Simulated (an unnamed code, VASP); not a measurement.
# TiO2 (Anatase): VASP beside the unnamed code, part 2 of 2

Aim: how closely do two programs agree when they are given the same cell, functional and k mesh? The structure shown is the end of the unnamed-code relaxation below.

VASP 6.6.1 and the unnamed code.

So far. Step 4 (Differences): The largest component of a force difference here is 7 meV/Å. A gap on the mesh is an upper bound, since the band edges may lie between its points.

## (5) the unnamed code: relaxation, LDA

Level of this step: the unnamed code beside VASP: Kohn-Sham DFT, plane waves, LDA (unnamed code).

This run makes the geometry at which the two programs are then compared. The cell compared in this pair holds 65.68 Å³, against 65.47 Å³ for the pair before.

The structure compared here is the end of the unnamed-code relaxation.

input.yaml reads:

```yaml
crystal:
  lattice:
    - [-1.8325312093, 1.8325312093, 4.8070543242]
    - [1.8325312093, -1.8325312093, 4.8070543242]
    - [1.8325312093, 1.8325312093, -4.8070543242]
  atoms:
    - { symbol: O, position: [0.2057700232, 0.2057700232, 0.0] }
    - { symbol: O, position: [0.9557700232, 0.4557700232, 0.5] }
    - { symbol: O, position: [0.5442299768, 0.0442299768, 0.5] }
    - { symbol: O, position: [0.7942299768, 0.7942299768, 0.0] }
    - { symbol: Ti, position: [0.0, 0.0, 0.0] }
    - { symbol: Ti, position: [0.75, 0.25, 0.5] }
  conventional_axes: [[0, 1, 1], [1, 0, 1], [1, 1, 0]]
kpoints:
  mp_grid: { grid: [12, 12, 12] }
hamiltonian:
  xc: lda
  pseudopotentials: { kind: paw, paw: { folder: soft_1 }, xc_functional: pbe }
scf:
  occupations: { method: fixed }
output:
  forces: true
  stress: true
  eigenvalues: true
relax:
  adjacent_minimum: "off"
  f_tol: 0.001
  max_steps: 60
  cell: { stress_tol: 0.01, fix: [a, b, gamma] }
```

Command:

```console
dft run input.yaml --threads 8 --pin off --max-ram 20480MiB --backend cpu --events-out ev --progress --plain --runs-dir out
```

Numbers of over 12 decimals in the logs are rounded to 6 here.

The log of the run:

```text
[...]
Crystal: 6 atoms, lattice volume = 64.572 Å³
Basis set: ecut = 420 eV, 1261 PW (Γ), FFT grids on a1+a3, a2+a3, a3
Bands: 30, of which v1, the nominal top of the filled ones, is band 24 counted from 1 (23 counted from 0)
Symmetry: 16 space group operations
[...]
k-points: 163 of 1728
[...]
cell:  # Å, volume = 65.6814 Å³
    - [-1.8325312093, 1.8325312093, 4.889672]
    - [1.8325312093, -1.8325312093, 4.889672]
    - [1.8325312093, 1.8325312093, -4.889672]
  atoms:
    - { symbol: O, position: [0.203551, 0.203551, 0] }
    - { symbol: O, position: [0.953551, 0.453551, 0.500000] }
    - { symbol: O, position: [0.546449, 0.046449, 0.5] }
    - { symbol: O, position: [0.796449, 0.796449, 0] }
    - { symbol: Ti, position: [0, 0, 0] }
    - { symbol: Ti, position: [0.75, 0.250000, 0.5] }
[key lines of the parts left out:]
SCF converged after 6 iterations
Free energy (F): -7130.439093 eV
Fermi energy:    7.330451 eV
P = ⅓ Tr σ = 3.8055 GPa (38.055 kbar)
```

Wall time 14 s (8 threads of Intel Xeon 6975P-C (Granite Rapids), shared host); peak memory 0.66 GiB.

## (6) VASP: single point, LDA, pair 2

The same cell, functional (in two slightly different forms) and mesh now go to VASP, with its own data sets.

INCAR reads:

```
SYSTEM = TiO2
PREC = Accurate
ENCUT = 600
EDIFF = 1E-06
NELM = 120
ISMEAR = 0
SIGMA = 0.01
LREAL = .FALSE.
ALGO = Normal
GGA = PW92
NBANDS = 30
LASPH = .TRUE.
LORBIT = 11
LWAVE = .FALSE.
LCHARG = .FALSE.
ISIF = 2
GGA_COMPAT = .FALSE.
EFERMI = MIDGAP
KPAR = 2
```

POSCAR reads:

```
TiO2
1.0
   -1.8325312093      1.8325312093      4.8896723092
    1.8325312093     -1.8325312093      4.8896723092
    1.8325312093      1.8325312093     -4.8896723092
O Ti
4 2
Direct
    0.2035513142      0.2035513142      0.0000000000
    0.9535513142      0.4535513142      0.5000000000
    0.5464486858      0.0464486858      0.5000000000
    0.7964486858      0.7964486858      0.0000000000
    0.0000000000      0.0000000000      0.0000000000
    0.7500000000      0.2500000000      0.5000000000
```

KPOINTS reads:

```
Automatic mesh
0
Gamma
12 12 12
0 0 0
```

PAW data sets: O and Ti_sv (LDA family, release 64).

Command:

```console
mpirun -np 2 vasp_std
```

The log of the run:

```text
[banner, memory and clock lines left out]
running    2 mpi-ranks, on    1 nodes
[...]
[... a notice as in an earlier step ...]

 LDA part: xc-table for (Slater(with rela. corr.)+PW92), standard interpolation
 POSCAR, INCAR and KPOINTS ok, starting setup
[...]
entering main loop
       N       E                     dE             d eps       ncg     rms          rms(c)
DAV:   1     0.706841644972E+03    0.70684E+03   -0.26883E+04  9780   0.206E+03
DAV:   2     0.434058204316E+02   -0.66344E+03   -0.63029E+03 10502   0.579E+02
DAV:   3    -0.699238283050E+02   -0.11333E+03   -0.11092E+03 14340   0.213E+02
DAV:   4    -0.751607071179E+02   -0.52369E+01   -0.52299E+01 14092   0.469E+01
[...]
DAV:  14    -0.588085258682E+02    0.24300E-05   -0.70562E-05 13826   0.789E-02    0.120E-02
DAV:  15    -0.588085257727E+02    0.95535E-07   -0.11926E-05 13124   0.348E-02    0.508E-03
DAV:  16    -0.588085256807E+02    0.92015E-07   -0.68248E-07  5904   0.101E-02
   1 F= -.58808526E+02 E0= -.58808526E+02  d E =0.000000E+00
```

Hardware: 2 MPI ranks of AMD EPYC 9R45 (Zen 5), shared host.

From OUTCAR (step 6):

```text
  Total        2.6636484      2.6636484      0.2488822      0.0000000      0.0000000      0.0000000
  in kB       64.9748033     64.9748033      6.0710227      0.0000000      0.0000000      0.0000000
  external PRESSURE =      45.3402098 kB  Pullay stress =       0.0000000 kB

 POSITION                                       TOTAL-FORCE (eV/Angst)
 -----------------------------------------------------------------------------------
      0.00000      0.00000      1.99060         0.000000     -0.000000      0.013707
      0.00000      1.83253      4.43543        -0.000000      0.000000      0.013707
      0.00000      1.83253      0.45424        -0.000000      0.000000     -0.013707
      0.00000      0.00000      7.78875         0.000000     -0.000000     -0.013707
      0.00000      0.00000      0.00000        -0.000000     -0.000000     -0.000000
      0.00000      1.83253      2.44484        -0.000000     -0.000000     -0.000000
 -----------------------------------------------------------------------------------
    total drift:                               -0.000000     -0.000000      0.000000

  FREE ENERGIE OF THE ION-ELECTRON SYSTEM (eV)
  ---------------------------------------------------
  free  energy   TOTEN  =       -58.8085256807 eV

  energy  without entropy=      -58.8085256807  energy(sigma->0) =      -58.80852568

[... 1 part as in an earlier step ...]

[... 2 further parts left out ...]
[key lines of the parts left out:]
E-fermi :   4.5471
```

The run ends at a pressure of 4.53 GPa, with forces up to 0.014 eV/Å.

## (7) Differences

Compared:

```csv
quantity,unnamed code,VASP,difference
pressure (GPa),3.81,4.53,-0.73
gap on the k mesh (eV),2.334,2.306,+0.029
```

The largest component of a force difference here is 14 meV/Å. A gap on the mesh is an upper bound, since the band edges may lie between its points.

## (8) the unnamed code: relaxation, LDA

This run makes the geometry at which the two programs are then compared. The cell compared in this pair holds 65.90 Å³, against 65.68 Å³ for the pair before.

The structure compared here is the end of the unnamed-code relaxation.

input.yaml, the sections that differ from step 5:

```yaml
crystal:
  lattice:
    - [-1.8512305074, 1.8512305074, 4.7292465608]
    - [1.8512305074, -1.8512305074, 4.7292465608]
    - [1.8512305074, 1.8512305074, -4.7292465608]
  atoms:
    - { symbol: O, position: [0.2079444869, 0.2079444869, 0.0] }
    - { symbol: O, position: [0.9579444869, 0.4579444869, 0.5] }
    - { symbol: O, position: [0.5420555131, 0.0420555131, 0.5] }
    - { symbol: O, position: [0.7920555131, 0.7920555131, 0.0] }
    - { symbol: Ti, position: [0.0, 0.0, 0.0] }
    - { symbol: Ti, position: [0.75, 0.25, 0.5] }
  conventional_axes: [[0, 1, 1], [1, 0, 1], [1, 1, 0]]
# kpoints, hamiltonian, scf, output, relax: as in step 5
```

Command:

```console
dft run input.yaml --threads 8 --pin off --max-ram 20480MiB --backend cpu --events-out ev --progress --plain --runs-dir out
```

The log of the run:

```text
[...]
Crystal: 6 atoms, lattice volume = 64.830 Å³
Basis set: ecut = 420 eV, 1259 PW (Γ), FFT grids on a1+a3, a2+a3, a3
Bands: 30, of which v1, the nominal top of the filled ones, is band 24 counted from 1 (23 counted from 0)
Symmetry: 16 space group operations
[...]
k-points: 163 of 1728
[...]
- [-1.8512305074, 1.8512305074, 4.807054]
    - [1.8512305074, -1.8512305074, 4.807054]
    - [1.8512305074, 1.8512305074, -4.807054]
  atoms:
    - { symbol: O, position: [0.205770, 0.205770, 0] }
    - { symbol: O, position: [0.955770, 0.455770, 0.5] }
    - { symbol: O, position: [0.544230, 0.044230, 0.5] }
    - { symbol: O, position: [0.794230, 0.794230, 0] }
    - { symbol: Ti, position: [3.056729815336168e-19, 3.056729815336168e-19, 0] }
    - { symbol: Ti, position: [0.75, 0.250000, 0.5] }
[key lines of the parts left out:]
SCF converged after 6 iterations
Free energy (F): -7130.475125 eV
Fermi energy:    7.310434 eV
P = ⅓ Tr σ = 1.9443 GPa (19.443 kbar)
```

It took 13 s on 8 threads of Intel Xeon 6975P-C (Granite Rapids), shared host; peak memory 0.65 GiB.

## (9) VASP: single point, LDA, pair 3

The same cell, functional (in two slightly different forms) and mesh now go to VASP, with its own data sets.

INCAR is that of step 6.

POSCAR reads:

```
TiO2
1.0
   -1.8512305074      1.8512305074      4.8070543242
    1.8512305074     -1.8512305074      4.8070543242
    1.8512305074      1.8512305074     -4.8070543242
O Ti
4 2
Direct
    0.2057700232      0.2057700232      0.0000000000
    0.9557700232      0.4557700232      0.5000000000
    0.5442299768      0.0442299768      0.5000000000
    0.7942299768      0.7942299768      0.0000000000
    1.0000000000      1.0000000000      0.0000000000
    0.7500000000      0.2500000000      0.5000000000
```

KPOINTS is that of step 6.

Command:

```console
mpirun -np 2 vasp_std
```

The log of the run:

```text
[... set-up lines as in an earlier step ...]
 entering main loop
       N       E                     dE             d eps       ncg     rms          rms(c)
DAV:   1     0.707458023949E+03    0.70746E+03   -0.26866E+04  9780   0.205E+03
DAV:   2     0.456344515537E+02   -0.66182E+03   -0.62972E+03 10452   0.580E+02
DAV:   3    -0.698704402633E+02   -0.11550E+03   -0.11318E+03 14424   0.214E+02
DAV:   4    -0.751927081783E+02   -0.53223E+01   -0.53154E+01 13948   0.474E+01
[...]
DAV:  13    -0.588486167096E+02    0.15011E-03   -0.50712E-04 12174   0.247E-01    0.286E-02
DAV:  14    -0.588486156753E+02    0.10344E-05   -0.54081E-05 13634   0.673E-02    0.106E-02
DAV:  15    -0.588486157249E+02   -0.49658E-07   -0.94455E-06 12854   0.318E-02
   1 F= -.58848616E+02 E0= -.58848616E+02  d E =0.000000E+00
```

From OUTCAR (step 9):

```text
  Total        1.5177189      1.5177189      0.2794726      0.0000000     -0.0000000      0.0000000
  in kB       36.9013210     36.9013210      6.7950044      0.0000000     -0.0000000      0.0000000
  external PRESSURE =      26.8658821 kB  Pullay stress =       0.0000000 kB

 POSITION                                       TOTAL-FORCE (eV/Angst)
 -----------------------------------------------------------------------------------
      0.00000      0.00000      1.97830        -0.000000      0.000000      0.019628
      0.00000      1.85123      4.38182         0.000000     -0.000000      0.019628
      0.00000      1.85123      0.42523         0.000000     -0.000000     -0.019628
      0.00000      0.00000      7.63581        -0.000000      0.000000     -0.019628
      0.00000      0.00000      0.00000        -0.000000     -0.000000     -0.000000
      0.00000      1.85123      2.40353        -0.000000     -0.000000     -0.000000
 -----------------------------------------------------------------------------------
    total drift:                                0.000000     -0.000000      0.000000

  FREE ENERGIE OF THE ION-ELECTRON SYSTEM (eV)
  ---------------------------------------------------
  free  energy   TOTEN  =       -58.8486157249 eV

  energy  without entropy=      -58.8486157249  energy(sigma->0) =      -58.84861572

[... 1 part as in an earlier step ...]

[... 2 further parts left out ...]
[key lines of the parts left out:]
E-fermi :   4.4773
```

The run ends at a pressure of 2.69 GPa, with forces up to 0.020 eV/Å.

## (10) Differences

Both answers:

```
              quantity  unnamed  VASP  difference
        pressure (GPa)    1.94   2.69       -0.74
gap on the k mesh (eV)   2.208  2.178      +0.030
```

The largest component of a force difference here is 20 meV/Å. A gap on the mesh is an upper bound, since the band edges may lie between its points.

## (11) What came out

| Item | Value |
| --- | --- |
| difference in gap on the k mesh (single point, LDA, pair 1) | 0.029 eV |
| difference in pressure (single point, LDA, pair 1) | -0.76 GPa |
| difference in gap on the k mesh (single point, LDA, pair 2) | 0.029 eV |
| r.m.s. force difference (single point, LDA, pair 2) | 6.5 meV/Å |
| difference in pressure (single point, LDA, pair 2) | -0.73 GPa |
| difference in gap on the k mesh (single point, LDA, pair 3) | 0.030 eV |
| r.m.s. force difference (single point, LDA, pair 3) | 9.2 meV/Å |
| difference in pressure (single point, LDA, pair 3) | -0.74 GPa |

**Reading.** The r.m.s. force difference is 9.2 meV/Å (single point, LDA, pair 3), within the 12 meV/Å picked in this series as the mark of a large difference. 2 further pairs of this series are not shown here. Such differences can come from data sets, numerical settings and the points named under the comparisons, not from the functional's error against experiment.

[Lines on the potential files, build, host, timing and source positions are cut from VASP's logs without a mark.]

[Logs are printed without paths, hosts, clocks, repeated set-up lines and the standing remarks that a program may print on its own settings, such as how far it seeks lower states.]

[Hosts, paths, dates, database ids (printed as entryN), source tags and the programs' standing remarks are cut or masked in the printed files.]

[VASP runs that did not converge can be left out without a line of their own.]
